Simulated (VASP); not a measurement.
# Ti2AlC (P6_3/mmc) in VASP: relaxation of cell and atoms with PBEsol

Aim: the relaxation of cell and atoms of Ti2AlC with PBEsol.

Program: VASP 6.6.1. These are calculated values, not measurements. Logs are shortened: lines on timing, memory, paths and dates and some standing lists are left out, and cuts for length are marked.

## 1. The crystal as given

It takes space group P6_3/mmc (No. 194, hexagonal). The conventional cell has a = 3.066 Å, b = 3.066 Å, c = 13.740 Å, α = 90.00°, β = 90.00°, γ = 120.00°. Ti (site symmetry 3m) is surrounded by 3 C at 2.11 Å. Al (site symmetry -6m2) has 6 Ti at 2.89 Å and 6 Al at 3.07 Å as nearest neighbours. C (site symmetry -3m) has 6 Ti at 2.11 Å as nearest neighbours.

The cell comes from a database or a generator and needn't be the stable form of this composition.

## 2. Relaxation of cell and atoms, PBEsol

Contents of INCAR:

```
PREC = Accurate
ENCUT = 600
EDIFF = 1E-6
ISMEAR = 0
SIGMA = 0.1
LREAL = False
LASPH = True
NELM = 100
ALGO = Normal
ISIF = 3
LWAVE = False
LCHARG = False
GGA = PS
IBRION = 2
NSW = 70
EDIFFG = -0.005
```

Contents of KPOINTS:

```
Automatic mesh
0
Gamma
  15 15 4
```

Contents of POSCAR:

```
Ti2AlC
1.0
    3.0660820361      0.0000000000      0.0000000000
   -1.5330410180      2.6553049334      0.0000000000
    0.0000000000      0.0000000000     13.7395905594
Ti Al C
4 2 2
Direct
    0.3333333333      0.6666666667      0.0833421476
    0.6666666667      0.3333333333      0.5833421476
    0.6666666667      0.3333333333      0.9166578524
    0.3333333333      0.6666666667      0.4166578524
    0.3333333333      0.6666666667      0.7500000000
    0.6666666667      0.3333333333      0.2500000000
    0.0000000000      0.0000000000      0.0000000000
    0.0000000000      0.0000000000      0.5000000000
```

Potentials or basis: VASP PAW PBE potentials, release 64 (Ti_sv, Al, C).

On the command line:

```bash
$ cat potpaw_PBE.64/Ti_sv/POTCAR potpaw_PBE.64/Al/POTCAR potpaw_PBE.64/C/POTCAR > POTCAR
$ mpirun -np 1 vasp_std > vasp.out
```

OUTCAR:

```text
PREC = Accurate
   ENCUT = 600
   EDIFF = 1E-6
   ISMEAR = 0
   LREAL = False
   LASPH = True
   NELM = 100
   ISIF = 3
   GGA = PS
   IBRION = 2
   NSW = 70
   EDIFFG = -0.005

 ion  position               nearest neighbor table
   1  0.333  0.667  0.083-   7 2.11   7 2.11   7 2.11   6 2.89   6 2.89   6 2.89   3 2.89   3 2.89
                             3 2.89
   2  0.667  0.333  0.583-   8 2.11   8 2.11   8 2.11   5 2.89   5 2.89   5 2.89   4 2.89   4 2.89
                             4 2.89
   3  0.667  0.333  0.917-   7 2.11   7 2.11   7 2.11   5 2.89   5 2.89   5 2.89   1 2.89   1 2.89
                             1 2.89
   4  0.333  0.667  0.417-   8 2.11   8 2.11   8 2.11   6 2.89   6 2.89   6 2.89   2 2.89   2 2.89
                             2 2.89
   5  0.333  0.667  0.750-   2 2.89   3 2.89   2 2.89   3 2.89   2 2.89   3 2.89
   6  0.667  0.333  0.250-   1 2.89   4 2.89   1 2.89   4 2.89   1 2.89   4 2.89
   7  0.000  0.000  0.000-   1 2.11   3 2.11   3 2.11   1 2.11   3 2.11   1 2.11
   8  0.000  0.000  0.500-   2 2.11   4 2.11   2 2.11   4 2.11   2 2.11   4 2.11

  LATTYP: Found a hexagonal cell.
 ALAT       =     3.0660820361
 C/A-ratio  =     4.4811555587

  Lattice vectors:

 A1 = (   3.0660820361,   0.0000000000,   0.0000000000)
 A2 = (  -1.5330410180,   2.6553049334,   0.0000000000)
 A3 = (   0.0000000000,   0.0000000000,  13.7395905594)

Analysis of symmetry for initial positions (statically):
=====================================================================
 Subroutine PRICEL returns:
 Original cell was already a primitive cell.

 Routine SETGRP: Setting up the symmetry group for a
 hexagonal supercell.

 Subroutine GETGRP returns: Found 24 space group operations
 (whereof 12 operations were pure point group operations)
 out of a pool of 24 trial point group operations.

The static configuration has the point symmetry D_3d.
 The point group associated with its full space group is D_6h.

Analysis of symmetry for dynamics (positions and initial velocities):
=====================================================================
 Subroutine PRICEL returns:
 Original cell was already a primitive cell.

 Routine SETGRP: Setting up the symmetry group for a
 hexagonal supercell.

 Subroutine GETGRP returns: Found 24 space group operations
 (whereof 12 operations were pure point group operations)
 out of a pool of 24 trial point group operations.

The dynamic configuration has the point symmetry D_3d.
 The point group associated with its full space group is D_6h.

 Subroutine INISYM returns: Found 24 space group operations
 (whereof 12 operations are pure point group operations),
 and found     1 'primitive' translations

----------------------------------------------------------------------------------------

                                     Primitive cell

  volume of cell :     111.8593

  direct lattice vectors                    reciprocal lattice vectors
     3.066082036  0.000000000  0.000000000     0.326149134  0.188302290  0.000000000
    -1.533041018  2.655304933  0.000000000     0.000000000  0.376604580  0.000000000
     0.000000000  0.000000000 13.739590559     0.000000000  0.000000000  0.072782373

  length of vectors
     3.066082036  3.066082036 13.739590559     0.376604580  0.376604580  0.072782373

  position of ions in fractional coordinates (direct lattice)
     0.333333333  0.666666667  0.083342148
     0.666666667  0.333333333  0.583342148
     0.666666667  0.333333333  0.916657852
     0.333333333  0.666666667  0.416657852
     0.333333333  0.666666667  0.750000000
     0.666666667  0.333333333  0.250000000
     0.000000000  0.000000000  0.000000000
     0.000000000  0.000000000  0.500000000

  ion indices of the primitive-cell ions
   primitive index   ion index
                 1           1
                 2           2
                 3           3
                 4           4
                 5           5
                 6           6
                 7           7
                 8           8

----------------------------------------------------------------------------------------

 KPOINTS: Automatic mesh

Automatic generation of k-mesh.
 Grid dimensions read from file:
 generate k-points for:   15   15    4

 Generating k-lattice:

  Cartesian coordinates                     Fractional coordinates (reciprocal lattice)
     0.021743276  0.012553486  0.000000000     0.066666667  0.000000000  0.000000000
     0.000000000  0.025106972  0.000000000     0.000000000  0.066666667  0.000000000
     0.000000000  0.000000000  0.018195593     0.000000000  0.000000000  0.250000000

  Length of vectors
     0.025106972  0.025106972  0.018195593

  Shift w.r.t. Gamma in fractional coordinates (k-lattice)
     0.000000000  0.000000000  0.000000000

 Subroutine IBZKPT returns following result:
 ===========================================

 Found     81 irreducible k-points:

 Following reciprocal coordinates:
            Coordinates               Weight
  0.000000  0.000000  0.000000      1.000000
  0.066667  0.000000  0.000000      6.000000
  0.133333  0.000000  0.000000      6.000000
  0.200000  0.000000  0.000000      6.000000
  0.266667  0.000000  0.000000      6.000000
  0.333333  0.000000  0.000000      6.000000
[... 16 lines left out ...]
  0.333333  0.200000  0.000000     12.000000
  0.400000  0.200000  0.000000      6.000000
 [... further k-points ...]
   k-points           NKPTS =     81   k-points in BZ     NKDIM =     81   number of bands    NBANDS=     37
   number of dos      NEDOS =    301   number of ions     NIONS =      8
   total plane-waves  NPLWV =  64512
   dimension x,y,z NGX =    24 NGY =   24 NGZ =  112
   dimension x,y,z NGXF=    48 NGYF=   48 NGZF=  224
   ions per type =               4   2   2
   NGX,Y,Z   is equivalent  to a cutoff of  13.01, 13.01, 13.55 a.u.
   NGXF,Y,Z  is equivalent  to a cutoff of  26.03, 26.03, 27.10 a.u.
 SYSTEM =  unknown system
   PREC   = accura    normal or accurate (medium, high low for compatibility)
   ISTART =      0    job   : 0-new  1-cont  2-samecut
   ICHARG =      2    charge: 1-file 2-atom 10-const
   ISPIN  =      1    spin polarized calculation?
   LNONCOLLINEAR =      F non collinear calculations
   LSORBIT =      F    spin-orbit coupling
   LASPH  =      T    aspherical Exc in radial PAW
   ENCUT  =  600.0 eV  44.10 Ry    6.64 a.u.   6.12  6.12 27.44*2*pi/ulx,y,z
   NELM   =    100;   NELMIN=  2; NELMDL= -5     # of ELM steps
   EDIFF  = 0.1E-05   stopping-criterion for ELM
   LREAL  =      F    real-space projection
   EDIFFG = -.5E-02   stopping-criterion for IOM
   NSW    =     70    number of steps for IOM
   IBRION =      2    ionic relax: 0-MD 1-quasi-New 2-CG
   NFREE  =      1    steps in history (QN), initial steepest desc. (CG)
   ISIF   =      3    stress and relaxation
   ISYM   =      2    0-nonsym 1-usesym 2-fastsym
   POTIM  = 0.5000    time-step for ionic-motion
   TEBEG  =    0.0;   TEEND  =   0.0 temperature during run
   PSTRESS=    0.0 pullay stress
   NELECT =      62.0000    total number of electrons
   NUPDOWN=      -1.0000    fix difference up-down
   EMIN   =  10.00;   EMAX   =-10.00  energy-range for DOS
   EFERMI =   0.00;   METHOD = LEGACY
   ISMEAR =     0;   SIGMA  =   0.10  broadening in eV -4-tet -1-fermi 0-gaus
   EFERMI_NEDOS =   21; number of points for ismear=-14 and -15
   IALGO  =     38    algorithm
   IMIX   =      4    mixing-type and parameters
     AMIX     =   0.40;   BMIX     =  1.00
     AMIX_MAG =   1.60;   BMIX_MAG =  1.00
  volume/ion in A,a.u.               =      13.98        94.36
  Fermi-wavevector in a.u.,A,eV,Ry     =   1.344770  2.541247 24.604869  1.808407
  Thomas-Fermi vector in A             =   2.472737
   LORBIT       =      0    0 simple, 1 ext, 2 COOP (PROOUT), +10 PAW based schemes
   GGA     = PS    functional components
   LHFCALC =     F    Hartree Fock is set to
   AEXX    =    0.0000 exact exchange contribution
   IVDW    =     0    specifies the selected vdW correction
   LEPSILON=     F    determine dielectric tensor
   LRPA    =     F    only Hartree local field effects (RPA)
 conjugate gradient relaxation of ions
 non-spin polarized calculation
 Gauss-broadening in eV      SIGMA  =   0.10
  energy-cutoff  :      600.00
  volume of cell :      111.86
 maximum number of plane-waves:      3766
   NGX = 13   NGY = 13   NGZ = 55

--------------------------------------- Ionic step        1  -------------------------------------------

 number of electron      61.9999985 magnetization

 Free energy of the ion-electron system (eV)
  ---------------------------------------------------
  ext. energy  EPLUGINS =         0.00000000
  ---------------------------------------------------
  free energy    TOTEN  =       -66.84811482 eV

  energy without entropy =      -66.83558339  energy(sigma->0) =      -66.84184910

------------------------ aborting loop because EDIFF is reached ----------------------------------------

  FORCE on cell =-STRESS in cart. coord.  units (eV):
  Direction    XX          YY          ZZ          XY          YZ          ZX
  --------------------------------------------------------------------------------------
  -------------------------------------------------------------------------------------
  Total       -2.9535893     -2.9535893     -2.8179418     -0.0000000      0.0000000      0.0000000
  in kB      -42.3047103    -42.3047104    -40.3618106     -0.0000000      0.0000000      0.0000000
  external PRESSURE =     -41.6570771 kB  Pullay stress =       0.0000000 kB
[... 107 lines left out ...]
  FREE ENERGIE OF THE ION-ELECTRON SYSTEM (eV)
  ---------------------------------------------------
  free  energy   TOTEN  =       -66.8845692818 eV

  energy  without entropy=      -66.8726665203  energy(sigma->0) =      -66.87861790

[... ionic steps 4 to 9 ...]

--------------------------------------- Ionic step       10  -------------------------------------------

 number of electron      61.9999995 magnetization

------------------------ aborting loop because EDIFF is reached ----------------------------------------
[... 79 lines left out ...]
--------------------------------------- Ionic step       12  -------------------------------------------

 number of electron      61.9999996 magnetization

 Free energy of the ion-electron system (eV)
  ---------------------------------------------------
  ext. energy  EPLUGINS =         0.00000000
  ---------------------------------------------------
  free energy    TOTEN  =       -66.88617609 eV

  energy without entropy =      -66.87404733  energy(sigma->0) =      -66.88011171

 E-fermi :   8.1148     XC(G=0): -11.5943

 val. band max:        8.1019648926   @ k =   0.3333   0.3333   0.2500
 cond. band min:       8.1212860044   @ k =   0.2667   0.0667   0.5000
 fundamental gap:      0.0193211118
 Fermi energy:         8.1147837077

 k-point     1 :       0.0000    0.0000    0.0000
  band No.  band energies     occupation
      1     -48.1418      2.00000
      2     -48.1417      2.00000
      3     -48.0611      2.00000
      4     -48.0611      2.00000
      5     -24.7974      2.00000
      6     -24.7949      2.00000
[... 949 lines left out ...]
     36      10.2383      0.00000
     37      10.3695      0.00000

 [... further k-points ...]
[... 5 lines left out ...]
  --------------------------------------------------------------------------------------
  -------------------------------------------------------------------------------------
  Total        0.0247483      0.0247483      0.0067469      0.0000000     -0.0000000      0.0000000
  in kB        0.3638758      0.3638758      0.0992007      0.0000000     -0.0000000      0.0000000
  external PRESSURE =       0.2756507 kB  Pullay stress =       0.0000000 kB
[... 23 lines left out ...]
  FREE ENERGIE OF THE ION-ELECTRON SYSTEM (eV)
  ---------------------------------------------------
  free  energy   TOTEN  =       -66.8861760930 eV

  energy  without entropy=      -66.8740473286  energy(sigma->0) =      -66.88011171

 reached required accuracy - stopping structural energy minimisation
```

Wall time 25 min (1 thread of Intel Xeon Platinum 8488C (Sapphire Rapids), shared host); peak memory 0.49 GiB.

Results:

- Free energy: -66.8862 eV
- Relaxed volume: 13.62 Å³/atom
- Relaxed cell: a = 3.038 Å, b = 3.038 Å, c = 13.636 Å, α = 90.00°, β = 90.00°, γ = 120.00°
- Space group after relaxing (to 0.05 Å): P6_3/mmc (No. 194)
- Energy gained by relaxing: 4.8 meV/atom
- Ionic steps: 12
- Pressure after relaxing: 0.0 GPa
- Band gap on the k mesh: none (metal or under the smearing width)

Forces in eV/Å, atoms in the order of the input:
```
Ti   0.000  0.000  0.002
Ti   0.000  0.000  0.002
Ti   0.000  0.000 -0.002
Ti   0.000  0.000 -0.002
Al   0.000  0.000  0.000
Al   0.000  0.000  0.000
C    0.000  0.000  0.000
C    0.000  0.000  0.000
```

Step by step:
```
step  energy change (eV)  largest force (eV/Å)  pressure (GPa)  volume (Å³)
   1              0.0000                0.2207           -4.17       111.86
   2              0.0245                0.5884            5.59       106.08
   3             -0.0365                0.1138           -0.18       109.28
   4             -0.0364                0.1210           -0.09       109.23
   5             -0.0380                0.0157            0.02       108.96
   6             -0.0380                0.0107            0.03       108.95
   7             -0.0380                0.0130            0.05       108.96
   8             -0.0381                0.0027           -0.04       109.01
   9             -0.0381                0.0033           -0.07       109.01
  10             -0.0381                0.0032           -0.07       109.01
  11             -0.0381                0.0086            0.05       108.93
  12             -0.0381                0.0024            0.03       108.97
```

Final structure:
```
Ti Al C
1.0
     3.03766    0.00000    0.00000
    -1.51883    2.63069    0.00000
     0.00000    0.00000   13.63620
Ti Al C
4 2 2
Direct
  0.33333 0.66667 0.08341
  0.66667 0.33333 0.58341
  0.66667 0.33333 0.91659
  0.33333 0.66667 0.41659
  0.33333 0.66667 0.75000
  0.66667 0.33333 0.25000
  0.00000 0.00000 0.00000
  0.00000 0.00000 0.50000
```

Levels at points of the mesh, in eV from the Fermi level:
| k point | band 28 | band 29 | band 30 | band 31 | band 32 | band 33 | band 34 | band 35 | band 36 | band 37 |
| --- | --- | --- | --- | --- | --- | --- | --- | --- | --- | --- |
| (0.00, 0.00, 0.00) | -1.36 | 0.40 | 0.71 | 0.92 | 0.92 | 0.94 | 0.94 | 1.87 | 1.87 | 1.92 |
| (0.00, 0.00, 0.50) | -1.79 | 0.58 | 0.58 | 0.93 | 0.93 | 0.93 | 0.93 | 1.89 | 1.89 | 1.89 |

Caveat: the PAW data sets were made with another functional, which shifts forces and pressure a little.
